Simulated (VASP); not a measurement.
# TiPd (P4/mmm) in VASP: further runs, part 2 of 2

VASP 6.6.1. The steps go on from the part before.

## (4) Single point, PBEsol (strain +0.050 along x and y, -0.025 along z)

The input, INCAR:

```
PREC     = Accurate       # precision mode
ENCUT    = 520            # plane-wave cutoff, eV
EDIFF    = 1E-6           # SCF threshold, eV
ISMEAR   = 0              # smearing method
SIGMA    = 0.15           # smearing width, eV
LREAL    = F              # projectors in reciprocal space
LASPH    = T              # aspherical terms in the spheres
NELM     = 60             # most SCF steps
ALGO     = Fast           # electronic algorithm
ISIF     = 2              # what is computed and relaxed
LWAVE    = F              # write WAVECAR
LCHARG   = T              # write CHGCAR
GGA      = PS             # functional
LELF     = T              # ELF
LVHAR    = T            
NBANDS   = 18             # bands
```

The input, KPOINTS:

```
Automatic mesh
0
Gamma
  16 16 16
```

The input, POSCAR:

```
TiPd
1.0
    3.3390000000      0.0000000000      0.0000000000
    0.0000000000      3.3390000000      0.0000000000
    0.0000000000      0.0000000000      3.1005000000
Ti Pd
1 1
Direct
    0.5000000000      0.5000000000      0.5000000000
    0.0000000000      0.0000000000      0.0000000000
```

Potentials or basis: VASP PAW PBE potentials, release 64 (Ti_sv, Pd).

Started as:

```console
> cat potpaw_PBE.64/Ti_sv/POTCAR potpaw_PBE.64/Pd/POTCAR > POTCAR
> mpirun -np 1 vasp_std > vasp.out
```

OUTCAR:

```text
PREC = Accurate
   ENCUT = 520
   EDIFF = 1E-6
   ISMEAR = 0
   LREAL = F
   LASPH = T
   NELM = 60
   ISIF = 2
   GGA = PS

 ion  position               nearest neighbor table
   1  0.500  0.500  0.500-   2 2.82   2 2.82   2 2.82   2 2.82   2 2.82   2 2.82   2 2.82   2 2.82

   2  0.000  0.000  0.000-   1 2.82   1 2.82   1 2.82   1 2.82   1 2.82   1 2.82   1 2.82   1 2.82

  LATTYP: Found a simple tetragonal cell.
 ALAT       =     3.3390000000
 C/A-ratio  =     0.9285714286

  Lattice vectors:

 A1 = (   3.3390000000,   0.0000000000,   0.0000000000)
 A2 = (   0.0000000000,   3.3390000000,   0.0000000000)
 A3 = (   0.0000000000,   0.0000000000,   3.1005000000)

Analysis of symmetry for initial positions (statically):
=====================================================================
 Subroutine PRICEL returns:
 Original cell was already a primitive cell.

 Routine SETGRP: Setting up the symmetry group for a
 simple tetragonal supercell.

 Subroutine GETGRP returns: Found 16 space group operations
 (whereof 16 operations were pure point group operations)
 out of a pool of 16 trial point group operations.

The static configuration has the point symmetry D_4h.

Analysis of symmetry for dynamics (positions and initial velocities):
=====================================================================
 Subroutine PRICEL returns:
 Original cell was already a primitive cell.

 Routine SETGRP: Setting up the symmetry group for a
 simple tetragonal supercell.

 Subroutine GETGRP returns: Found 16 space group operations
 (whereof 16 operations were pure point group operations)
 out of a pool of 16 trial point group operations.

The dynamic configuration has the point symmetry D_4h.

 Subroutine INISYM returns: Found 16 space group operations
 (whereof 16 operations are pure point group operations),
 and found     1 'primitive' translations

----------------------------------------------------------------------------------------

                                     Primitive cell

  volume of cell :      34.5672

  direct lattice vectors                    reciprocal lattice vectors
     3.339000000  0.000000000  0.000000000     0.299490866  0.000000000  0.000000000
     0.000000000  3.339000000  0.000000000     0.000000000  0.299490866  0.000000000
     0.000000000  0.000000000  3.100500000     0.000000000  0.000000000  0.322528624

  length of vectors
     3.339000000  3.339000000  3.100500000     0.299490866  0.299490866  0.322528624

  position of ions in fractional coordinates (direct lattice)
     0.500000000  0.500000000  0.500000000
     0.000000000  0.000000000  0.000000000

  ion indices of the primitive-cell ions
   primitive index   ion index
                 1           1
                 2           2

----------------------------------------------------------------------------------------

 KPOINTS: Automatic mesh

Automatic generation of k-mesh.
 Grid dimensions read from file:
 generate k-points for:   16   16   16

 Generating k-lattice:

  Cartesian coordinates                     Fractional coordinates (reciprocal lattice)
     0.018718179  0.000000000  0.000000000     0.062500000  0.000000000  0.000000000
     0.000000000  0.018718179  0.000000000     0.000000000  0.062500000  0.000000000
     0.000000000  0.000000000  0.020158039     0.000000000  0.000000000  0.062500000

  Length of vectors
     0.018718179  0.018718179  0.020158039

  Shift w.r.t. Gamma in fractional coordinates (k-lattice)
     0.000000000  0.000000000  0.000000000

 Subroutine IBZKPT returns following result:
 ===========================================

 Found    405 irreducible k-points:

 Following reciprocal coordinates:
            Coordinates               Weight
  0.000000  0.000000  0.000000      1.000000
  0.062500  0.000000  0.000000      4.000000
  0.125000  0.000000  0.000000      4.000000
  0.187500  0.000000  0.000000      4.000000
  0.250000  0.000000  0.000000      4.000000
  0.312500  0.000000  0.000000      4.000000
[... 16 lines left out ...]
  0.437500  0.125000  0.000000      8.000000
  0.500000  0.125000  0.000000      4.000000
 [... further k-points ...]
   k-points           NKPTS =    405   k-points in BZ     NKDIM =    405   number of bands    NBANDS=     18
   number of dos      NEDOS =    301   number of ions     NIONS =      2
   total plane-waves  NPLWV =  18816
   dimension x,y,z NGX =    28 NGY =   28 NGZ =   24
   dimension x,y,z NGXF=    56 NGYF=   56 NGZF=   48
   ions per type =               1   1
   NGX,Y,Z   is equivalent  to a cutoff of  13.94, 13.94, 12.87 a.u.
   NGXF,Y,Z  is equivalent  to a cutoff of  27.88, 27.88, 25.74 a.u.
 SYSTEM =  unknown system
   PREC   = accura    normal or accurate (medium, high low for compatibility)
   ISTART =      0    job   : 0-new  1-cont  2-samecut
   ICHARG =      2    charge: 1-file 2-atom 10-const
   ISPIN  =      1    spin polarized calculation?
   LNONCOLLINEAR =      F non collinear calculations
   LSORBIT =      F    spin-orbit coupling
   LASPH  =      T    aspherical Exc in radial PAW
   ENCUT  =  520.0 eV  38.22 Ry    6.18 a.u.   6.21  6.21  5.76*2*pi/ulx,y,z
   NELM   =     60;   NELMIN=  2; NELMDL= -5     # of ELM steps
   EDIFF  = 0.1E-05   stopping-criterion for ELM
   LREAL  =      F    real-space projection
   EDIFFG = 0.1E-04   stopping-criterion for IOM
   NSW    =      0    number of steps for IOM
   IBRION =     -1    ionic relax: 0-MD 1-quasi-New 2-CG
   NFREE  =      0    steps in history (QN), initial steepest desc. (CG)
   ISIF   =      2    stress and relaxation
   ISYM   =      2    0-nonsym 1-usesym 2-fastsym
   POTIM  = 0.5000    time-step for ionic-motion
   TEBEG  =    0.0;   TEEND  =   0.0 temperature during run
   PSTRESS=    0.0 pullay stress
   NELECT =      22.0000    total number of electrons
   NUPDOWN=      -1.0000    fix difference up-down
   EMIN   =  10.00;   EMAX   =-10.00  energy-range for DOS
   EFERMI =   0.00;   METHOD = LEGACY
   ISMEAR =     0;   SIGMA  =   0.15  broadening in eV -4-tet -1-fermi 0-gaus
   EFERMI_NEDOS =   21; number of points for ismear=-14 and -15
   IALGO  =     68    algorithm
   IMIX   =      4    mixing-type and parameters
     AMIX     =   0.40;   BMIX     =  1.00
     AMIX_MAG =   1.60;   BMIX_MAG =  1.00
  volume/ion in A,a.u.               =      17.28       116.64
  Fermi-wavevector in a.u.,A,eV,Ry     =   1.408189  2.661091 26.980292  1.982996
  Thomas-Fermi vector in A             =   2.530372
   LORBIT       =      0    0 simple, 1 ext, 2 COOP (PROOUT), +10 PAW based schemes
   GGA     = PS    functional components
   LHFCALC =     F    Hartree Fock is set to
   AEXX    =    0.0000 exact exchange contribution
   IVDW    =     0    specifies the selected vdW correction
   LEPSILON=     F    determine dielectric tensor
   LRPA    =     F    only Hartree local field effects (RPA)
 non-spin polarized calculation
 RMM-DIIS sequential band-by-band and
 Gauss-broadening in eV      SIGMA  =   0.15
  energy-cutoff  :      520.00
  volume of cell :       34.57
 maximum number of plane-waves:       952
 NGX is ok and might be reduce to    28
   NGX = 13   NGY = 13   NGZ = 11

 number of electron      21.9999999 magnetization

 Free energy of the ion-electron system (eV)
  ---------------------------------------------------
  ext. energy  EPLUGINS =         0.00000000
  ---------------------------------------------------
  free energy    TOTEN  =       -15.07792590 eV

  energy without entropy =      -15.04081665  energy(sigma->0) =      -15.05937127

 E-fermi :   8.5130     XC(G=0): -12.0509

 val. band max:        8.5102662293   @ k =   0.0625   0.0625   0.4375
 cond. band min:       8.5138885719   @ k =   0.4375   0.2500   0.0625
 fundamental gap:      0.0036223427
 Fermi energy:         8.5129802946

 k-point     1 :       0.0000    0.0000    0.0000
  band No.  band energies     occupation
      1     -48.8940      2.00000
      2     -25.1880      2.00000
      3     -25.1880      2.00000
      4     -25.0520      2.00000
      5       1.5845      2.00000
      6       3.8779      2.00000
[... 10 lines left out ...]
     17      15.3661      0.00000
     18      17.5347      0.00000

 k-point     2 :       0.0625    0.0000    0.0000
  band No.  band energies     occupation
      1     -48.8937      2.00000
      2     -25.1917      2.00000
      3     -25.1879      2.00000
      4     -25.0518      2.00000
      5       1.6473      2.00000
      6       3.9093      2.00000
[... 10 lines left out ...]
     17      15.5376      0.00000
     18      17.6754      0.00000
[... 442 lines left out ...]
 k-point    24 :       0.5000    0.1250    0.0000
  band No.  band energies     occupation
      1     -48.8853      2.00000
      2     -25.2818      2.00000
      3     -25.1959      2.00000
      4     -25.0457      2.00000
      5       3.9724      2.00000
      6       4.6564      2.00000
[... 10 lines left out ...]
     17      19.1504      0.00000
     18      19.9192      0.00000

 [... further k-points ...]
[... 5 lines left out ...]
  --------------------------------------------------------------------------------------
  -------------------------------------------------------------------------------------
  Total       -3.2406679     -3.2406679     -3.5810186      0.0000000      0.0000000     -0.0000000
  in kB     -150.2036684   -150.2036684   -165.9787887      0.0000000      0.0000000     -0.0000000
  external PRESSURE =    -155.4620418 kB  Pullay stress =       0.0000000 kB

 VOLUME and BASIS-vectors are now :
 -----------------------------------------------------------------------------
  energy-cutoff  :      520.00
  volume of cell :       34.57
      direct lattice vectors                 reciprocal lattice vectors
     3.339000000  0.000000000  0.000000000     0.299490866  0.000000000  0.000000000
     0.000000000  3.339000000  0.000000000     0.000000000  0.299490866  0.000000000
     0.000000000  0.000000000  3.100500000     0.000000000  0.000000000  0.322528624

 POSITION                                       TOTAL-FORCE (eV/Angst)
 -----------------------------------------------------------------------------------
      1.66950      1.66950      1.55025         0.000000      0.000000      0.000000
      0.00000      0.00000      0.00000         0.000000      0.000000      0.000000
 -----------------------------------------------------------------------------------
    total drift:                                0.000000      0.000000      0.000000

  FREE ENERGIE OF THE ION-ELECTRON SYSTEM (eV)
  ---------------------------------------------------
  free  energy   TOTEN  =       -15.0779258999 eV

  energy  without entropy=      -15.0408166476  energy(sigma->0) =      -15.05937127
```

Run time: 5.2 min. Hardware: 1 thread of Intel Xeon Platinum 8375C at 2.90GHz (Ice Lake), shared host; peak memory 0.37 GiB.

What came out:

- Free energy: -15.0779 eV
- Pressure: -15.5 GPa
- Band gap on the k mesh: zero (band 11 reaches 9.13 eV, above the bottom of band 12 at 7.18 eV)

Stress tensor (GPa, compression positive):
```
-15.02   0.00   0.00
  0.00 -15.02   0.00
  0.00   0.00 -16.60
```

Levels at points of the mesh, in eV from the Fermi level:
| k point | band 7 | band 8 | band 9 | band 10 | band 11 | band 12 | band 13 | band 14 | band 15 | band 16 |
| --- | --- | --- | --- | --- | --- | --- | --- | --- | --- | --- |
| (0.00, 0.00, 0.00) | -4.60 | -2.97 | -2.63 | -2.63 | 0.18 | 0.60 | 1.90 | 1.96 | 1.96 | 6.85 |
| (0.50, 0.00, 0.00) | -3.39 | -3.12 | -2.82 | -2.34 | -0.87 | -0.76 | 0.23 | 0.73 | 1.52 | 2.34 |
| (0.50, 0.50, 0.00) | -3.27 | -3.27 | -1.95 | -1.05 | 0.15 | 0.15 | 0.42 | 1.87 | 1.98 | 1.98 |
| (0.00, 0.00, 0.50) | -3.20 | -3.20 | -3.02 | -2.51 | -0.57 | -0.01 | 0.18 | 0.18 | 1.27 | 3.14 |
| (0.50, 0.00, 0.50) | -3.76 | -3.67 | -1.79 | -0.45 | 0.61 | 0.69 | 0.94 | 1.85 | 1.96 | 2.20 |
| (0.50, 0.50, 0.50) | -3.87 | -1.88 | -1.64 | -1.54 | -1.54 | -1.33 | 1.95 | 2.27 | 6.30 | 7.40 |

Caveat: the cell differs from its parent crystal (strain +0.050 along x and y, -0.025 along z); the PAW data sets were made with another functional, which shifts forces and pressure a little.

## (5) Overview

| cell | further INCAR settings | gap on the mesh (eV) | pressure (GPa) |
| --- | --- | --- | --- |
| a = 3.180, b = 3.180, c = 3.339 Å, 2 atoms | ALGO = Fast; EDIFF = 1e-06; NBANDS = 18 | none | -13.1 |
| a = 3.260, b = 3.260, c = 3.180 Å, 2 atoms | ALGO = Fast; EDIFF = 1e-07; NBANDS = 18 | none | -13.1 |
| a = 3.339, b = 3.339, c = 3.100 Å, 2 atoms | ALGO = Fast; EDIFF = 1e-06; NBANDS = 18 | none | -15.5 |

Alike in all rows: task single point; level PBEsol; potentials or basis VASP PAW PBE potentials, release 64 (Ti_sv, Pd); no spin polarisation; k mesh 16 × 16 × 16; cutoff (eV) 520; smearing gaussian 0.15 eV.

Caveats: the PAW data sets were made with another functional, which shifts forces and pressure a little.

Total energies depend on the potentials used, so only differences within one code and one set of settings carry meaning.
